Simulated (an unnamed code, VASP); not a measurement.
# Cross-check of H4BrN between VASP and the unnamed code, part 2 of 2

Wanted: the spread between two codes on one cell, functional and k mesh. The cell is taken from a series of runs on this material, whose earlier steps may have relaxed, scaled, displaced or heated it; both programs get it as it stands.

VASP 6.6.1 and the unnamed code.

So far. Step 2 (VASP: single point, HSE06): The run ends at a pressure of 1.53 GPa, with forces up to 0.20 eV/Å.

**3. The unnamed code: single point, HSE06**

Level of this step: the unnamed code beside VASP: Kohn-Sham DFT, plane waves, HSE06 (unnamed code).

The unnamed code runs on its default PAW (the set named soft_2) files.

The same cell, functional and mesh now go to the unnamed code, which takes its cutoff from its data sets.

Contents of input.yaml:

```yaml
crystal:
  lattice:
    - [4.0, 0.0, 0.0]
    - [0.0, 4.0, 0.0]
    - [0.0, 0.0, 4.0]
  atoms:
    - { symbol: H, position: [0.148, 0.148, 0.148] }
    - { symbol: H, position: [0.148, 0.852, 0.852] }
    - { symbol: H, position: [0.852, 0.852, 0.148] }
    - { symbol: H, position: [0.852, 0.148, 0.852] }
    - { symbol: Br, position: [0.5, 0.5, 0.5] }
    - { symbol: "N", position: [0.0, 0.0, 0.0] }
kpoints:
  mp_grid: { grid: [4, 4, 4] }
  band_path:
    path: [[0.0, 0.0, 0.0], [0.0, 0.5, 0.0], [0.5, 0.5, 0.0], [0.5, 0.5, 0.5]]
    npoints: 1
hamiltonian:
  xc: hse06
scf:
  occupations: { method: fixed }
  n_extra_bands: 6
output:
  forces: true
  stress: true
  eigenvalues: true
  write_density: true
  write_potential: true
  elf: true
  volumetric_format: npy
```

Numbers of over 12 decimals in the logs are rounded to 6 here.

What it wrote:

```text
Warning: output.stress: scf.convergence.dr2_threshold = 1e-7 eV (the SCF's general default) is looser than the 6e-10 eV advised for a printed stress (1e-10 eV for each atom of the cell: 6). What an SCF threshold leaves in a stress goes as its square root, and in the free energy as the threshold itself, and one threshold admits the most on a small cell: [figures from the program's tests cut] Set scf.convergence.dr2_threshold to 6e-10 eV or tighter. The threshold is an SCF's pass mark: one that does not reach it within its budget of iterations ends unconverged, or closes short of it on a stop that the run arms, and scf.convergence.dr2_threshold's page says what that costs each kind of run
Warning: output.stress: scf.exx.energy_threshold = 1e-6 eV is looser than the 6e-8 eV advised for a stress under a hybrid functional (1e-8 eV for each atom of the cell: 6). Every SCF of the exchange loop can meet its threshold on dr2 while the loop round them stops early: no threshold on dr2 bounds what that leaves in the stress. Set scf.exx.energy_threshold to 6e-8 eV or tighter. The threshold is the loop's pass mark: a loop that does not reach it within its budget of cycles ends unconverged, and scf.exx.energy_threshold's page has the law
scf.n_extra_bands = 6 over 8 filled bands (N_el = 16.0): the run solves 14 bands
GPUs: using 1 of 1 available (devices: 1).
Engine: dft, x86_64-unknown-linux-gnu
Pseudopotentials: kind: paw
Pseudopotential: H, paw, valence charge 1, recommended cutoff 420 eV (normal), H.paw
Pseudopotential: Br, paw, valence charge 7, recommended cutoff 420 eV (normal), Br.paw
Pseudopotential: N, paw, valence charge 5, recommended cutoff 420 eV (normal), N.paw
Functional definition: HSE06
  parameter a = 0.25
  parameter omega = 0.11/bohr
  exchange = pbe_x - a*pbe_x_sr(omega) + a*exact_x_sr(omega)
  correlation = pbe_c
davidson cushion auto → on  (no smearing: the cushion is to keep the highest requested band from converging to the state above it; pin scf.eigensolver.cushion to override)
device memory: the entry about to start is reckoned to put 0.5 GiB on a device that reports 66.4 GiB free (of which the cap on the GPU budget leaves the run 24.0 GiB)
GPU FFT provider: cuFFT
GPU libraries: cuBLAS 13.8.2, cuFFT 12.4.0, cuSOLVER 12.3.4
Crystal: 6 atoms, lattice volume = 64.000 Å³
Basis set: ecut = 420 eV, 1237 PW (Γ), exchange–correlation on 54×54×54 points (8 copies of the dense FFT grid, shifted against one another)
Bands: 14, of which v1, the nominal top of the filled ones, is band 8 counted from 1 (7 counted from 0)
Symmetry: 24 space group operations
Space group: P-43m (ITA 215), of the structure as read, at distance tolerance 4.0e-5 Å
k-points: 10 of 64 (time reversal used)
Non-local potential: H, projectors of the file, l = 0: 2, l = 1: 1
Non-local potential: Br, projectors of the file, l = 0: 2, l = 1: 2, l = 2: 2
Non-local potential: N, projectors of the file, l = 0: 2, l = 1: 2, l = 2: 1
PAW form: soft (Blöchl's): semilocal exchange-correlation on the pseudo side does not see the compensation charge
PAW frozen core: Br, regenerated for the run's functional, and the local potential with it (the file was generated under x = pbe(κ = 0.804, μ = 0.219515), c = pbe(β = 0.066725))
PAW frozen core: N, regenerated for the run's functional, and the local potential with it (the file was generated under x = pbe(κ = 0.804, μ = 0.219515), c = pbe(β = 0.066725))
PAW one-centre angular grid: H, 110 points (default); XC on 64 Gauss nodes
PAW one-centre angular grid: Br, 110 points (default); XC on 64 Gauss nodes
PAW one-centre angular grid: N, 110 points (default); XC on 64 Gauss nodes
Initial density: superposition of atomic densities (neutral atoms: chi_scale 0, normalization atom), corrected by the library's trained network
Initial wavefunctions: pseudopotential atomic-orbital guess
GPU buffer pool allocated for 19683 grid points (all kernels)
GPU transforms: local potential and band sums: pruned to the plane-wave sphere, on 27×27×27
Functional: x = pbe(κ = 0.804, μ = 0.219515), c = pbe(β = 0.066725), warm-up for x = pbe(κ = 0.804, μ = 0.219515) + 0.25 (exact − pbe) at short range (hse, ω = 0.207870 Å⁻¹), c = pbe(β = 0.066725); HSE06 as pw.x's `hse` composes it (authors' and Libxc's form: `xc: wpbeh`)
SCF iter   1: F=—  HF=-3233.827690 eV  |F-HF|=—  |Δ(HF+E_count)|=         —  Δρ=1.32e-3  dr2=1.62e-3  ethr=1.77e-3  ⟨swp⟩=2.2  Hψ=1064  notcnv=0
preconditioner: auto → none  [insulator: Δε(μ)=4.188 eV  Ē_g=15.549 eV  n_scr=6 (ndim 8)  ℏωp=18.5 eV  f_vac=0.000]
iter 2 solved again at ethr=1.61e-7 eV; its pass at ethr=1.01e-5 eV (dr2=2.57e-5 eV) is discarded
SCF iter   2: F=-3233.824589 eV  HF=-3233.825403 eV  |F-HF|=8.14e-4  |Δ(HF+E_count)|=   2.29e-3  Δρ=2.94e-4  dr2=2.60e-5  ethr=1.61e-7  ⟨swp⟩=3.1  Hψ=778  notcnv=0
SCF 1 stopped early in 2 iterations: F = -3233.824589 eV  dr2 = 2.60e-5
  greatest PAW one-centre occupation: 0.913 electrons in one spin orbital (limit 2), on the Br atom at site 4 (counted from 0), in its partial waves of l = 0
device memory: the entry about to start is reckoned to put 1.0 GiB on a device that reports 66.4 GiB free (of which the cap on the GPU budget leaves the run 24.0 GiB)
GPU FFT provider: cuFFT
[...]
Exchange kernel: α = 0.2500, screened, ω = 0.2079 Å⁻¹, Wigner–Seitz truncation, v(0) = 1034.8140 eV·Å³, q-mesh 4×4×4, nearest image of the exchange supercell L = 16.00 Å, pair-density grid 20×20×20, without the augmentation charges, whose exchange is taken in its separable form by FFT convolution over the k-point mesh (sized by the pseudopotential files, 27×27×27 at the most), smooth part of the exact exchange by density-matrix convolution in up to 1.55 GiB of GPU memory as planned if the GPU has room (build and FFT work areas not counted)
Frozen-core exchange: fock
SCF iter   1: F=—  HF=-3235.855970 eV  |F-HF|=—  |Δ(HF+E_count)|=         —  Δρ=4.87e-3  dr2=9.76e-3  ethr=1.62e-6  ⟨swp⟩=7.0  Hψ=784  notcnv=0
preconditioner: auto → none  [insulator: Δε(μ)=5.486 eV  Ē_g=15.796 eV  n_scr=6 (ndim 8)  ℏωp=17.4 eV  f_vac=0.000]
SCF iter   2: F=—  HF=-3235.852717 eV  |F-HF|=—  |Δ(HF+E_count)|=   3.25e-3  Δρ=2.04e-3  dr2=1.68e-3  ethr=1.62e-6  ⟨swp⟩=4.1  Hψ=532  notcnv=0
SCF iter   3: F=—  HF=-3235.855407 eV  |F-HF|=—  |Δ(HF+E_count)|=   2.69e-3  Δρ=1.09e-3  dr2=4.04e-4  ethr=1.62e-6  ⟨swp⟩=4.0  Hψ=506  notcnv=0
SCF iter   4: F=—  HF=-3235.855290 eV  |F-HF|=—  |Δ(HF+E_count)|=   1.18e-4  Δρ=3.07e-4  dr2=3.34e-5  ethr=1.62e-6  ⟨swp⟩=2.5  Hψ=328  notcnv=0
SCF iter   5: F=—  HF=-3235.855312 eV  |F-HF|=—  |Δ(HF+E_count)|=   2.21e-5  Δρ=1.05e-4  dr2=6.00e-6  ethr=1.84e-7  ⟨swp⟩=3.2  Hψ=365  notcnv=0
SCF iter   6: F=-3235.855310 eV  HF=-3235.855310 eV  |F-HF|=1.21e-8  |Δ(HF+E_count)|=   1.59e-6  Δρ=2.39e-5  dr2=6.78e-7  ethr=3.41e-8  ⟨swp⟩=3.0  Hψ=369  notcnv=0
SCF 2 stopped early in 6 iterations: F = -3235.855310 eV  dr2 = 6.78e-7
  Residual-converged pass: ⟨swp⟩=3.9  Hψ=373  notcnv=0  max |occ|·‖R‖ = 6.4e-6 eV (tolerance 6.7e-6 eV)  dr2=6.76e-7  dr2_onsite=7.28e-9  max |Δocc| = 0.0e0
hybrid outer 1: dexx = +3.668e-3 eV, tail = 1.12e-5 eV
GPU FFT provider: cuFFT
GPU libraries: cuBLAS 13.8.2, cuFFT 12.4.0, cuSOLVER 12.3.4
GPU buffer pool allocated for 19683 grid points (all kernels)
GPU transforms: local potential and band sums: pruned to the plane-wave sphere, on 27×27×27
Exchange kernel: α = 0.2500, screened, ω = 0.2079 Å⁻¹, Wigner–Seitz truncation, v(0) = 1034.8140 eV·Å³, q-mesh 4×4×4, nearest image of the exchange supercell L = 16.00 Å, pair-density grid 20×20×20, without the augmentation charges, whose exchange is taken in its separable form by FFT convolution over the k-point mesh (sized by the pseudopotential files, 27×27×27 at the most), smooth part of the exact exchange by density-matrix convolution in up to 1.55 GiB of GPU memory as planned if the GPU has room (build and FFT work areas not counted)
Frozen-core exchange: fock
SCF iter   1: F=—  HF=-3235.855587 eV  |F-HF|=—  |Δ(HF+E_count)|=         —  Δρ=3.87e-5  dr2=4.33e-7  ethr=3.50e-7  ⟨swp⟩=3.0  Hψ=389  notcnv=0
preconditioner: auto → none  [insulator: Δε(μ)=5.452 eV  Ē_g=15.800 eV  n_scr=6 (ndim 8)  ℏωp=17.4 eV  f_vac=0.003]
SCF iter   2: F=—  HF=-3235.855587 eV  |F-HF|=—  |Δ(HF+E_count)|=   6.88e-8  Δρ=1.12e-5  dr2=2.69e-8  ethr=2.16e-9  ⟨swp⟩=3.3  Hψ=417  notcnv=0
SCF iter   3: F=-3235.855587 eV  HF=-3235.855587 eV  |F-HF|=1.20e-9  |Δ(HF+E_count)|=   4.83e-8  Δρ=3.76e-6  dr2=2.41e-9  ethr=1.36e-10  ⟨swp⟩=3.4  Hψ=425  notcnv=0  defer=1
SCF 3 converged in 3 iterations: F = -3235.855587 eV  dr2 = 2.41e-9
  Residual-converged pass: ⟨swp⟩=4.0  Hψ=368  notcnv=0  max |occ|·‖R‖ = 6.0e-7 eV (tolerance 7.7e-7 eV)  dr2=2.37e-9  dr2_onsite=2.90e-10  max |Δocc| = 0.0e0
hybrid outer 2: dexx = +1.487e-7 eV, tail = 9.03e-9 eV, Δε = 1.09e-3 eV (about 2.91e-5 eV left of the loop's levels), ΔF = 2.45e-4 eV/Å (tail 1.61e-4)
device memory: the entry about to start is reckoned to put 0.3 GiB on a device that reports 66.4 GiB free (of which the cap on the GPU budget leaves the run 24.0 GiB)
NSCF: frozen V_eff on 4 k-points
hybrid SCF converged: 2 outer / 9 inner (+2 warm-up), last move |dexx| = 1.49e-7 eV, tail = 9.03e-9 eV
Stability not checked: this state was not tested for a lower state beside it, because the functional holds exact exchange (a hybrid, or Hartree-Fock), whose exchange loop this test does not read (fock_operator; see scf.lower_state_search)
Free energy (F): -3235.855588 eV
Frozen-core exchange: fock
Harris-Foulkes:  -3235.855588 eV  (|F-HF|=1.20e-9)
Internal energy: -3235.855588 eV  (E = F + TS)
E sigma→0 (E₀):  -3235.855588 eV
Fermi energy:    0.355104 eV
--- Per-component energies (eV) ---
  E_band       = -117.456674
  E_kinetic    = 321.721539
  E_local      = -640.867583  (includes V_loc(G=0)·N_el)
  E_nonlocal   = 122.074129
  E_hartree    = 181.471100
  E_xc         = -285.565978
  E_vxc        = -180.903289  (∫ρ·V_xc dr)
  E_exx        = -34.529789  (= α·E_x^exact, valence–valence)
  E_paw        = -2419.002636  (= ΣΔE_a)
  E_vpaw       = -33.359549  (= ΣTr[D̂ρ^β])
  E_aug_tail   = -0.004806  (compensation charges beyond the density's cutoff)
  E_ewald      = -480.766200
  E_core_change = -0.385364  (= ΣΔE_core)
  E_smearing   = -0.000000  (= −TS)
  E_closure    = 0.000001  (closes the sum)
  Σ components = -3235.855588   (vs F -3235.855588, Δ=0.00e0)
--- Forces (eV/Å), atoms counted from 1 ---
  atom   1  H      0.11092897     0.11092897     0.11092897
  atom   2  H      0.11092897    -0.11092897    -0.11092897
  atom   3  H     -0.11092897    -0.11092897     0.11092897
  atom   4  H     -0.11092897     0.11092897    -0.11092897
  atom   5  Br     0.00000000     0.00000000     0.00000000
  atom   6  N     -0.00000000    -0.00000000    -0.00000000
  max |Σ_I F_I| component: 6.25e-17 eV/Å
--- Stress (GPa, compression-positive) ---
        1.631218       0.000000       0.000000
        0.000000       1.631218      -0.000000
        0.000000      -0.000000       1.631218
  P = ⅓ Tr σ = 1.6312 GPa (16.312 kbar)
--- Band table (eV; the first three rows and the last of 10) ---
  k-point 0: bands = [... 4 lower, -7.9980, 0.2621, 0.2621, 0.2621, 5.8073, 8.4553, 8.4553, 11.7320, ... 2 higher]
  k-point 1: bands = [... 4 lower, -7.9565, -0.8050, 0.2026, 0.2026, 7.0983, 9.0445, 9.7475, 11.5071, ... 2 higher]
  k-point 2: bands = [... 4 lower, -7.9133, -1.6263, 0.1400, 0.1400, 8.7348, 9.9595, 10.5582, 11.1160, ... 2 higher]
  k-point 9: bands = [... 4 lower, -8.2162, -1.1844, -1.1844, -1.1844, 9.5408, 9.5408, 9.5408, 12.0716, ... 2 higher]
```

The job ended after 21 s (1 × NVIDIA H100 80GB HBM3 (shared by up to 3 runs) with 3 threads of AMD EPYC 7R13 (Zen 3), shared host).

**4. Differences**

Known differences besides the potentials themselves: exact exchange at q = 0 is treated differently, which shows on coarse meshes; VASP keeps PBE cores, the unnamed code makes them for the functional; fixed occupations in the unnamed code, narrow Gaussian smearing in VASP; the cutoff is 420 eV in the unnamed code and 520 eV in VASP; VASP takes a coarser grid for exact exchange (PRECFOCK = Fast). Total energies have different zeros and are not compared.

Both answers:

```csv
quantity,unnamed code,VASP,difference
pressure (GPa),1.63,1.53,+0.10
gap on the k mesh (eV),5.452,5.457,-0.005
```

Forces (eV/Å; atoms numbered as in POSCAR):

| atom | unnamed code x, y, z | VASP x, y, z |
| --- | --- | --- |
| H1 | 0.111, 0.111, 0.111 | 0.116, 0.116, 0.116 |
| H2 | 0.111, -0.111, -0.111 | 0.116, -0.116, -0.116 |
| H3 | -0.111, -0.111, 0.111 | -0.116, -0.116, 0.116 |
| H4 | -0.111, 0.111, -0.111 | -0.116, 0.116, -0.116 |
| Br5 | 0.000, 0.000, 0.000 | 0.000, 0.000, 0.000 |
| N6 | 0.000, 0.000, 0.000 | 0.000, 0.000, 0.000 |

The forces differ by 4.3 meV/Å r.m.s., which is 4.5 % of the r.m.s. force of 0.095 eV/Å (both taken over all components). A gap on the mesh is an upper bound, since the band edges may lie between its points.

**5. Summary of results**

```
r.m.s. force difference (single point, HSE06) : 4.3 meV/Å
```

The r.m.s. force difference is 4.3 meV/Å (single point, HSE06), within the 12 meV/Å picked in this series as the mark of a large difference. How closely two codes agree says nothing of how well the functional describes the real material.

[Lines on the potential files, build, host, timing and source positions are cut from VASP's logs without a mark.]

[Logs are printed without paths, hosts, clocks, repeated set-up lines and the standing remarks that a program may print on its own settings, such as how far it seeks lower states.]

[Hosts, paths, dates, database ids (printed as entryN), source tags and the programs' standing remarks are cut or masked in the printed files.]

[VASP runs that did not converge can be left out without a line of their own.]
